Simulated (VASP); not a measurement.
# BaZn (Pm-3m) in VASP: further runs

The runs below take BaZn through vibrations by perturbation theory, with PBEsol.

All numbers are computed with VASP 6.6.1; they aren't measurements. Logs are shortened: lines on timing, memory, paths and dates and some standing lists are left out, and cuts for length are marked.

### Step 1. The cell of the first run

Symmetry: Pm-3m, No. 221, cubic system. Conventional cell: a = 3.973 Å, b = 3.973 Å, c = 3.973 Å, α = 90.00°, β = 90.00°, γ = 90.00°. Ba (site symmetry m-3m) has 8 Zn at 3.44 Å and 6 Ba at 3.97 Å within 4.5 Å. Within 4.5 Å of Zn (site symmetry m-3m) lie 8 Ba at 3.44 Å and 6 Zn at 3.97 Å.

### Step 2. Vibrations by perturbation theory, PBEsol (31.36 Å³/atom)

File INCAR:

```
ALGO = Normal
EDIFF = 1E-8
ENCUT = 520
GGA = PS
IBRION = 8
ISIF = 2
ISMEAR = -1
LASPH = T
LCHARG = F
LREAL = F
LWAVE = F
NBANDS = 18
NELM = 80
NSW = 1
PREC = Accurate
SIGMA = 0.1
```

File KPOINTS:

```
k-points
0
Gamma
  10 10 10
```

File POSCAR:

```
BaZn
1.0
    3.9731925152      0.0000000000      0.0000000000
    0.0000000000      3.9731925152      0.0000000000
    0.0000000000      0.0000000000      3.9731925152
Ba Zn
1 1
Direct
    0.0000000000      0.0000000000      0.0000000000
    0.5000000000      0.5000000000      0.5000000000
```

Potentials or basis: VASP PAW PBE potentials, release 64 (Ba_sv, Zn).

The run is started by

```bash
> cat potpaw_PBE.64/Ba_sv/POTCAR potpaw_PBE.64/Zn/POTCAR > POTCAR
> mpirun -np 1 vasp_std > vasp.out
```

OUTCAR:

```text
EDIFF = 1E-8
   ENCUT = 520
   GGA = PS
   IBRION = 8
   ISIF = 2
   ISMEAR = -1
   LASPH = T
   LREAL = F
   NELM = 80
   NSW = 1
   PREC = Accurate

 ion  position               nearest neighbor table
   1  0.000  0.000  0.000-   2 3.44   2 3.44   2 3.44   2 3.44   2 3.44   2 3.44   2 3.44   2 3.44

   2  0.500  0.500  0.500-   1 3.44   1 3.44   1 3.44   1 3.44   1 3.44   1 3.44   1 3.44   1 3.44

  LATTYP: Found a simple cubic cell.
 ALAT       =     3.9731925152

  Lattice vectors:

 A1 = (   3.9731925152,   0.0000000000,   0.0000000000)
 A2 = (   0.0000000000,   3.9731925152,   0.0000000000)
 A3 = (   0.0000000000,   0.0000000000,   3.9731925152)

Analysis of symmetry for initial positions (statically):
=====================================================================
 Subroutine PRICEL returns:
 Original cell was already a primitive cell.

 Routine SETGRP: Setting up the symmetry group for a
 simple cubic supercell.

 Subroutine GETGRP returns: Found 48 space group operations
 (whereof 48 operations were pure point group operations)
 out of a pool of 48 trial point group operations.

The static configuration has the point symmetry O_h .

Analysis of symmetry for dynamics (positions and initial velocities):
=====================================================================
 Subroutine PRICEL returns:
 Original cell was already a primitive cell.

 Routine SETGRP: Setting up the symmetry group for a
 simple cubic supercell.

 Subroutine GETGRP returns: Found 48 space group operations
 (whereof 48 operations were pure point group operations)
 out of a pool of 48 trial point group operations.

The dynamic configuration has the point symmetry O_h .

 Subroutine INISYM returns: Found 48 space group operations
 (whereof 48 operations are pure point group operations),
 and found     1 'primitive' translations

----------------------------------------------------------------------------------------

                                     Primitive cell

[... 664 lines left out ...]
 -----------------------------------------------------------------------------
  energy-cutoff  :      520.00
  volume of cell :       62.72
      direct lattice vectors                 reciprocal lattice vectors
     3.973192515  0.000000000  0.000000000     0.251686772  0.000000000  0.000000000
     0.000000000  3.973192515  0.000000000     0.000000000  0.251686772  0.000000000
     0.000000000  0.000000000  3.973192515     0.000000000  0.000000000  0.251686772

 POSITION                                       TOTAL-FORCE (eV/Angst)
 -----------------------------------------------------------------------------------
      0.00000      0.00000      0.00000         0.000000      0.000000      0.000000
      1.98660      1.98660      1.98660         0.000000      0.000000      0.000000
 -----------------------------------------------------------------------------------
    total drift:                                0.000000      0.000000      0.000000

  FREE ENERGIE OF THE ION-ELECTRON SYSTEM (eV)
  ---------------------------------------------------
  free  energy   TOTEN  =        -3.9887975345 eV

  energy  without entropy=       -3.9390031390  energy(sigma->0) =       -3.96390034

[... ionic steps 2 to 3 ...]

--------------------------------------- Ionic step        4  -------------------------------------------

------------------------ aborting loop because EDIFF is reached ----------------------------------------

[... ionic steps 5 to 6 ...]

--------------------------------------- Ionic step        7  -------------------------------------------

 Free energy of the ion-electron system (eV)
  ---------------------------------------------------
  ---------------------------------------------------
  free energy    TOTEN  =        -0.21079281 eV

  energy without entropy =       -0.21079281

------------------------ aborting loop because EDIFF is reached ----------------------------------------

 INTERNAL STRAIN TENSOR  FOR ION    2  DIRECTION 1   (eV/Angst):
 -----------------------------------------------------------------------------
     0.01079 -0.00000 -0.00000
     0.00000 -0.00077  0.00000
    -0.00000  0.00000 -0.00077

 INTERNAL STRAIN TENSOR FOR ION    2 for displacements in x,y,z  (eV/Angst):
          X           Y           Z          XY          YZ          ZX
  --------------------------------------------------------------------------------
  x     0.00000     0.00000     0.00000     0.00000     0.00000     0.00000
  y     0.00000     0.00000     0.00000     0.00000     0.00000     0.00000
  z     0.00000     0.00000     0.00000     0.00000     0.00000     0.00000

 SECOND DERIVATIVES (NOT SYMMETRIZED)
 ------------------------------------
               1X          1Y          1Z          2X          2Y          2Z
  1X    -1.948253    0.000000    0.000000    1.948253   -0.000000   -0.000000
  1Y     0.000000   -1.948253    0.000000   -0.000000    1.948253   -0.000000
  1Z     0.000000    0.000000   -1.948253   -0.000000   -0.000000    1.948253
  2X     2.057152    0.000000    0.000000   -2.057152    0.000000    0.000000
  2Y     0.000000    2.057152    0.000000   -0.000000   -2.057152    0.000000
  2Z     0.000000    0.000000    2.057152   -0.000000   -0.000000   -2.057152

 Eigenvectors and eigenvalues of the dynamical matrix
 ----------------------------------------------------

   1 f  =    3.340333 THz    20.987934 2PiTHz  111.421530 cm-1    13.814503 meV
             X         Y         Z           dx          dy          dz
      0.000000  0.000000  0.000000     0.000000    0.557548   -0.000000
      1.986596  1.986596  1.986596     0.000000   -0.830145    0.000000
[... 21 lines left out ...]
   6 f/i=    0.042041 THz     0.264151 2PiTHz    1.402335 cm-1     0.173867 meV
             X         Y         Z           dx          dy          dz
      0.000000  0.000000  0.000000     0.048143    0.828748    0.000000
      1.986596  1.986596  1.986596     0.032334    0.556609    0.000000

--------------------------------------------------------------------------------------------------------

 ELASTIC MODULI CONTR FROM IONIC RELAXATION (kBar)
 Direction    XX          YY          ZZ          XY          YZ          ZX
 --------------------------------------------------------------------------------
 XX           0.0000      0.0000      0.0000      0.0000      0.0000      0.0000
 YY           0.0000      0.0000      0.0000      0.0000      0.0000      0.0000
 ZZ           0.0000      0.0000      0.0000      0.0000      0.0000      0.0000
 XY           0.0000      0.0000      0.0000      0.0000      0.0000      0.0000
 YZ           0.0000      0.0000      0.0000      0.0000      0.0000      0.0000
 ZX           0.0000      0.0000      0.0000      0.0000      0.0000      0.0000
 --------------------------------------------------------------------------------
```

OSZICAR:

```text
N       E                     dE             d eps       ncg     rms          rms(c)
DAV:   1     0.135834714223E+03    0.13583E+03   -0.10490E+04  2016   0.132E+03
DAV:   2     0.550345196084E+01   -0.13033E+03   -0.12519E+03  2226   0.269E+02
DAV:   3    -0.398858282133E+01   -0.94920E+01   -0.94118E+01  2368   0.756E+01
DAV:   4    -0.418297879043E+01   -0.19440E+00   -0.19398E+00  2854   0.897E+00
[... 45 lines left out ...]
RMM:  10    -0.210792788308E+00    0.15013E-06    0.34609E-07 10036   0.189E-04    0.828E-06
RMM:  11    -0.210792796634E+00   -0.83258E-08    0.28068E-07  9859   0.147E-04    0.345E-06
RMM:  12    -0.210792809581E+00   -0.12947E-07    0.16513E-07  9696   0.125E-04    0.161E-06
RMM:  13    -0.210792808680E+00    0.90126E-09    0.97332E-08  8398   0.114E-04    0.166E-06
 Linear response finished
```

stdout:

```text
POSCAR found type information on POSCAR BaZn
 POSCAR found :  2 types and       2 ions
 scaLAPACK will be used
 -----------------------------------------------------------------------------
|                                                                             |
|                                                                             |
|     You enforced a specific xc type in the INCAR file but a different       |
|     I HOPE YOU KNOW WHAT YOU ARE DOING!                                     |
|                                                                             |
 -----------------------------------------------------------------------------

 LDA part: xc-table for (Slater+PW92), standard interpolation
 POSCAR, INCAR and KPOINTS ok, starting setup
 FFT: planning ... GRIDC
 FFT: planning ... GRID_SOFT
 FFT: planning ... GRID
 WAVECAR not read
 entering main loop
 Linear response reoptimize wavefunctions to high precision
 Linear response DOF=           2
 Linear response progress:
 first order change of Fermi-energy   0.84540E-04
 force on displaced ion       1 direction 1 :  -1.948  -0.000   0.000
 Linear response progress:
 first order change of Fermi-energy  -0.13523E-03
 force on displaced ion       2 direction 1 :  -2.057  -0.000   0.000
 Linear response finished
```

Wall time 8.4 min (1 thread of Oxide Virtual Turin-like, shared host); peak memory 0.43 GiB.

Results:

| Item | Value |
| --- | --- |
| Highest phonon frequency at Γ | 111 cm⁻¹ |

Phonon frequencies in cm⁻¹ (negative: imaginary):
```tsv
q point	frequencies
(0.000, 0.000, 0.000)	-1 -1 -1 111 111 111
```

Caveat: the PAW data sets were made with another functional, which shifts forces and pressure a little; spin-orbit coupling is left out, which moves the levels of the heavy elements.

### Step 3. Vibrations by perturbation theory, PBEsol

This run uses another cell than the first one, of 31.84 Å³/atom.

File INCAR:

```
SYSTEM = BaZn
  PREC = Accurate
  ENCUT = 520
  EDIFF = 1E-8
  ISMEAR = -1
  SIGMA = 0.1
  LREAL = .FALSE.
  LASPH = .TRUE.
  NELM = 100
  ALGO = Normal
  ISIF = 2
  LWAVE = .FALSE.
  LCHARG = .FALSE.
  GGA = PS
  NBANDS = 18
  IBRION = 8
  NSW = 1
```

File KPOINTS:

```
regular mesh
0
G
  10 10 10
  0 0 0
```

File POSCAR:

```
BaZn
1.0
    3.9932594844      0.0000000000      0.0000000000
    0.0000000000      3.9932594844      0.0000000000
    0.0000000000      0.0000000000      3.9932594844
Ba Zn
1 1
Direct
    0.0000000000      0.0000000000      0.0000000000
    0.5000000000      0.5000000000      0.5000000000
```

Potentials or basis: VASP PAW PBE potentials, release 64 (Ba_sv, Zn).

The run is started by

```bash
> cat potpaw_PBE.64/Ba_sv/POTCAR potpaw_PBE.64/Zn/POTCAR > POTCAR
> mpirun -np 1 vasp_std > vasp.out
```

OUTCAR:

```text
SYSTEM = BaZn
   PREC = Accurate
   ENCUT = 520
   EDIFF = 1E-8
   ISMEAR = -1
   LREAL = .FALSE.
   LASPH = .TRUE.
   NELM = 100
   ISIF = 2
   GGA = PS
   IBRION = 8
   NSW = 1

 ion  position               nearest neighbor table
   1  0.000  0.000  0.000-   2 3.46   2 3.46   2 3.46   2 3.46   2 3.46   2 3.46   2 3.46   2 3.46

   2  0.500  0.500  0.500-   1 3.46   1 3.46   1 3.46   1 3.46   1 3.46   1 3.46   1 3.46   1 3.46

  LATTYP: Found a simple cubic cell.
 ALAT       =     3.9932594844

  Lattice vectors:

 A1 = (   3.9932594844,   0.0000000000,   0.0000000000)
 A2 = (   0.0000000000,   3.9932594844,   0.0000000000)
 A3 = (   0.0000000000,   0.0000000000,   3.9932594844)

Analysis of symmetry for initial positions (statically):
=====================================================================
 Subroutine PRICEL returns:
 Original cell was already a primitive cell.

 Routine SETGRP: Setting up the symmetry group for a
 simple cubic supercell.

 Subroutine GETGRP returns: Found 48 space group operations
 (whereof 48 operations were pure point group operations)
 out of a pool of 48 trial point group operations.

The static configuration has the point symmetry O_h .

Analysis of symmetry for dynamics (positions and initial velocities):
=====================================================================
 Subroutine PRICEL returns:
 Original cell was already a primitive cell.

 Routine SETGRP: Setting up the symmetry group for a
 simple cubic supercell.

 Subroutine GETGRP returns: Found 48 space group operations
 (whereof 48 operations were pure point group operations)
 out of a pool of 48 trial point group operations.

The dynamic configuration has the point symmetry O_h .

 Subroutine INISYM returns: Found 48 space group operations
 (whereof 48 operations are pure point group operations),
 and found     1 'primitive' translations

----------------------------------------------------------------------------------------

                                     Primitive cell

  volume of cell :      63.6770

  direct lattice vectors                    reciprocal lattice vectors
     3.993259484  0.000000000  0.000000000     0.250421993  0.000000000  0.000000000
     0.000000000  3.993259484  0.000000000     0.000000000  0.250421993  0.000000000
     0.000000000  0.000000000  3.993259484     0.000000000  0.000000000  0.250421993

  length of vectors
     3.993259484  3.993259484  3.993259484     0.250421993  0.250421993  0.250421993

  position of ions in fractional coordinates (direct lattice)
     0.000000000  0.000000000  0.000000000
     0.500000000  0.500000000  0.500000000

  ion indices of the primitive-cell ions
   primitive index   ion index
                 1           1
                 2           2

----------------------------------------------------------------------------------------

 KPOINTS: regular mesh

[... 126 lines left out ...]
      1     -25.8599      2.00000
      2     -10.7832      2.00000
      3     -10.7832      2.00000
      4     -10.7832      2.00000
      5      -4.7405      2.00000
      6      -4.7405      2.00000
[... 481 lines left out ...]
      5      -4.7134      2.00000
      6      -4.6739      2.00000
[... 10 lines left out ...]
     17       9.1300      0.00000
     18       9.8332      0.00000

 [... further k-points ...]

------------------------ aborting loop because EDIFF is reached ----------------------------------------

  FORCE on cell =-STRESS in cart. coord.  units (eV):
  Direction    XX          YY          ZZ          XY          YZ          ZX
  --------------------------------------------------------------------------------------
  -------------------------------------------------------------------------------------
  Total        0.1577726      0.1577726      0.1577726     -0.0000000     -0.0000000     -0.0000000
  in kB        3.9697170      3.9697170      3.9697170     -0.0000000     -0.0000000     -0.0000000
  external PRESSURE =       3.9697170 kB  Pullay stress =       0.0000000 kB

 VOLUME and BASIS-vectors are now :
 -----------------------------------------------------------------------------
  energy-cutoff  :      520.00
  volume of cell :       63.68
      direct lattice vectors                 reciprocal lattice vectors
     3.993259484  0.000000000  0.000000000     0.250421993  0.000000000  0.000000000
     0.000000000  3.993259484  0.000000000     0.000000000  0.250421993  0.000000000
     0.000000000  0.000000000  3.993259484     0.000000000  0.000000000  0.250421993

 POSITION                                       TOTAL-FORCE (eV/Angst)
 -----------------------------------------------------------------------------------
      0.00000      0.00000      0.00000         0.000000      0.000000      0.000000
      1.99663      1.99663      1.99663         0.000000      0.000000      0.000000
 -----------------------------------------------------------------------------------
    total drift:                                0.000000      0.000000      0.000000

  FREE ENERGIE OF THE ION-ELECTRON SYSTEM (eV)
  ---------------------------------------------------
  free  energy   TOTEN  =        -3.9923670096 eV

  energy  without entropy=       -3.9420658166  energy(sigma->0) =       -3.96721641

[... ionic steps 2 to 3 ...]

--------------------------------------- Ionic step        4  -------------------------------------------

------------------------ aborting loop because EDIFF is reached ----------------------------------------

[... ionic steps 5 to 6 ...]

--------------------------------------- Ionic step        7  -------------------------------------------

 Free energy of the ion-electron system (eV)
  ---------------------------------------------------
  ---------------------------------------------------
  free energy    TOTEN  =        -0.21084365 eV

  energy without entropy =       -0.21084365

------------------------ aborting loop because EDIFF is reached ----------------------------------------

 INTERNAL STRAIN TENSOR  FOR ION    2  DIRECTION 1   (eV/Angst):
 -----------------------------------------------------------------------------
     0.00952 -0.00000  0.00000
    -0.00000 -0.00049 -0.00000
     0.00000 -0.00000 -0.00049

 INTERNAL STRAIN TENSOR FOR ION    2 for displacements in x,y,z  (eV/Angst):
          X           Y           Z          XY          YZ          ZX
  --------------------------------------------------------------------------------
  x     0.00000     0.00000     0.00000     0.00000     0.00000     0.00000
  y     0.00000     0.00000     0.00000     0.00000     0.00000     0.00000
  z     0.00000     0.00000     0.00000     0.00000     0.00000     0.00000

 SECOND DERIVATIVES (NOT SYMMETRIZED)
 ------------------------------------
               1X          1Y          1Z          2X          2Y          2Z
  1X    -1.854848    0.000000    0.000000    1.854848   -0.000000   -0.000000
  1Y     0.000000   -1.854848    0.000000   -0.000000    1.854848   -0.000000
  1Z    -0.000000    0.000000   -1.854848    0.000000   -0.000000    1.854848
  2X     1.959740    0.000000    0.000000   -1.959740   -0.000000    0.000000
  2Y     0.000000    1.959740   -0.000000   -0.000000   -1.959740    0.000000
  2Z     0.000000    0.000000    1.959740   -0.000000   -0.000000   -1.959740

 Eigenvectors and eigenvalues of the dynamical matrix
 ----------------------------------------------------

   1 f  =    3.259979 THz    20.483051 2PiTHz  108.741190 cm-1    13.482183 meV
             X         Y         Z           dx          dy          dz
      0.000000  0.000000  0.000000    -0.557430   -0.000000   -0.000000
      1.996630  1.996630  1.996630     0.830224    0.000000   -0.000000
[... 21 lines left out ...]
   6 f/i=    0.041492 THz     0.260701 2PiTHz    1.384018 cm-1     0.171596 meV
             X         Y         Z           dx          dy          dz
      0.000000  0.000000  0.000000     0.002824    0.665312    0.496613
      1.996630  1.996630  1.996630     0.001896    0.446704    0.333436

--------------------------------------------------------------------------------------------------------

 ELASTIC MODULI CONTR FROM IONIC RELAXATION (kBar)
 Direction    XX          YY          ZZ          XY          YZ          ZX
 --------------------------------------------------------------------------------
 XX           0.0000      0.0000      0.0000      0.0000      0.0000      0.0000
 YY           0.0000      0.0000      0.0000      0.0000      0.0000      0.0000
 ZZ           0.0000      0.0000      0.0000      0.0000      0.0000      0.0000
 XY           0.0000      0.0000      0.0000      0.0000      0.0000      0.0000
 YZ           0.0000      0.0000      0.0000      0.0000      0.0000      0.0000
 ZX           0.0000      0.0000      0.0000      0.0000      0.0000      0.0000
 --------------------------------------------------------------------------------
```

Wall time 7.7 min (1 thread of Oxide Virtual Turin-like, shared host); peak memory 0.42 GiB.

What came out:

```yaml
Highest_phonon_frequency_at_Γ: 109 cm⁻¹
```

Phonon frequencies in cm⁻¹ (negative: imaginary):
| q point | frequencies |
| --- | --- |
| (0.000, 0.000, 0.000) | -1 -1 -1 109 109 109 |

Caveat: the PAW data sets were made with another functional, which shifts forces and pressure a little; spin-orbit coupling is left out, which moves the levels of the heavy elements.
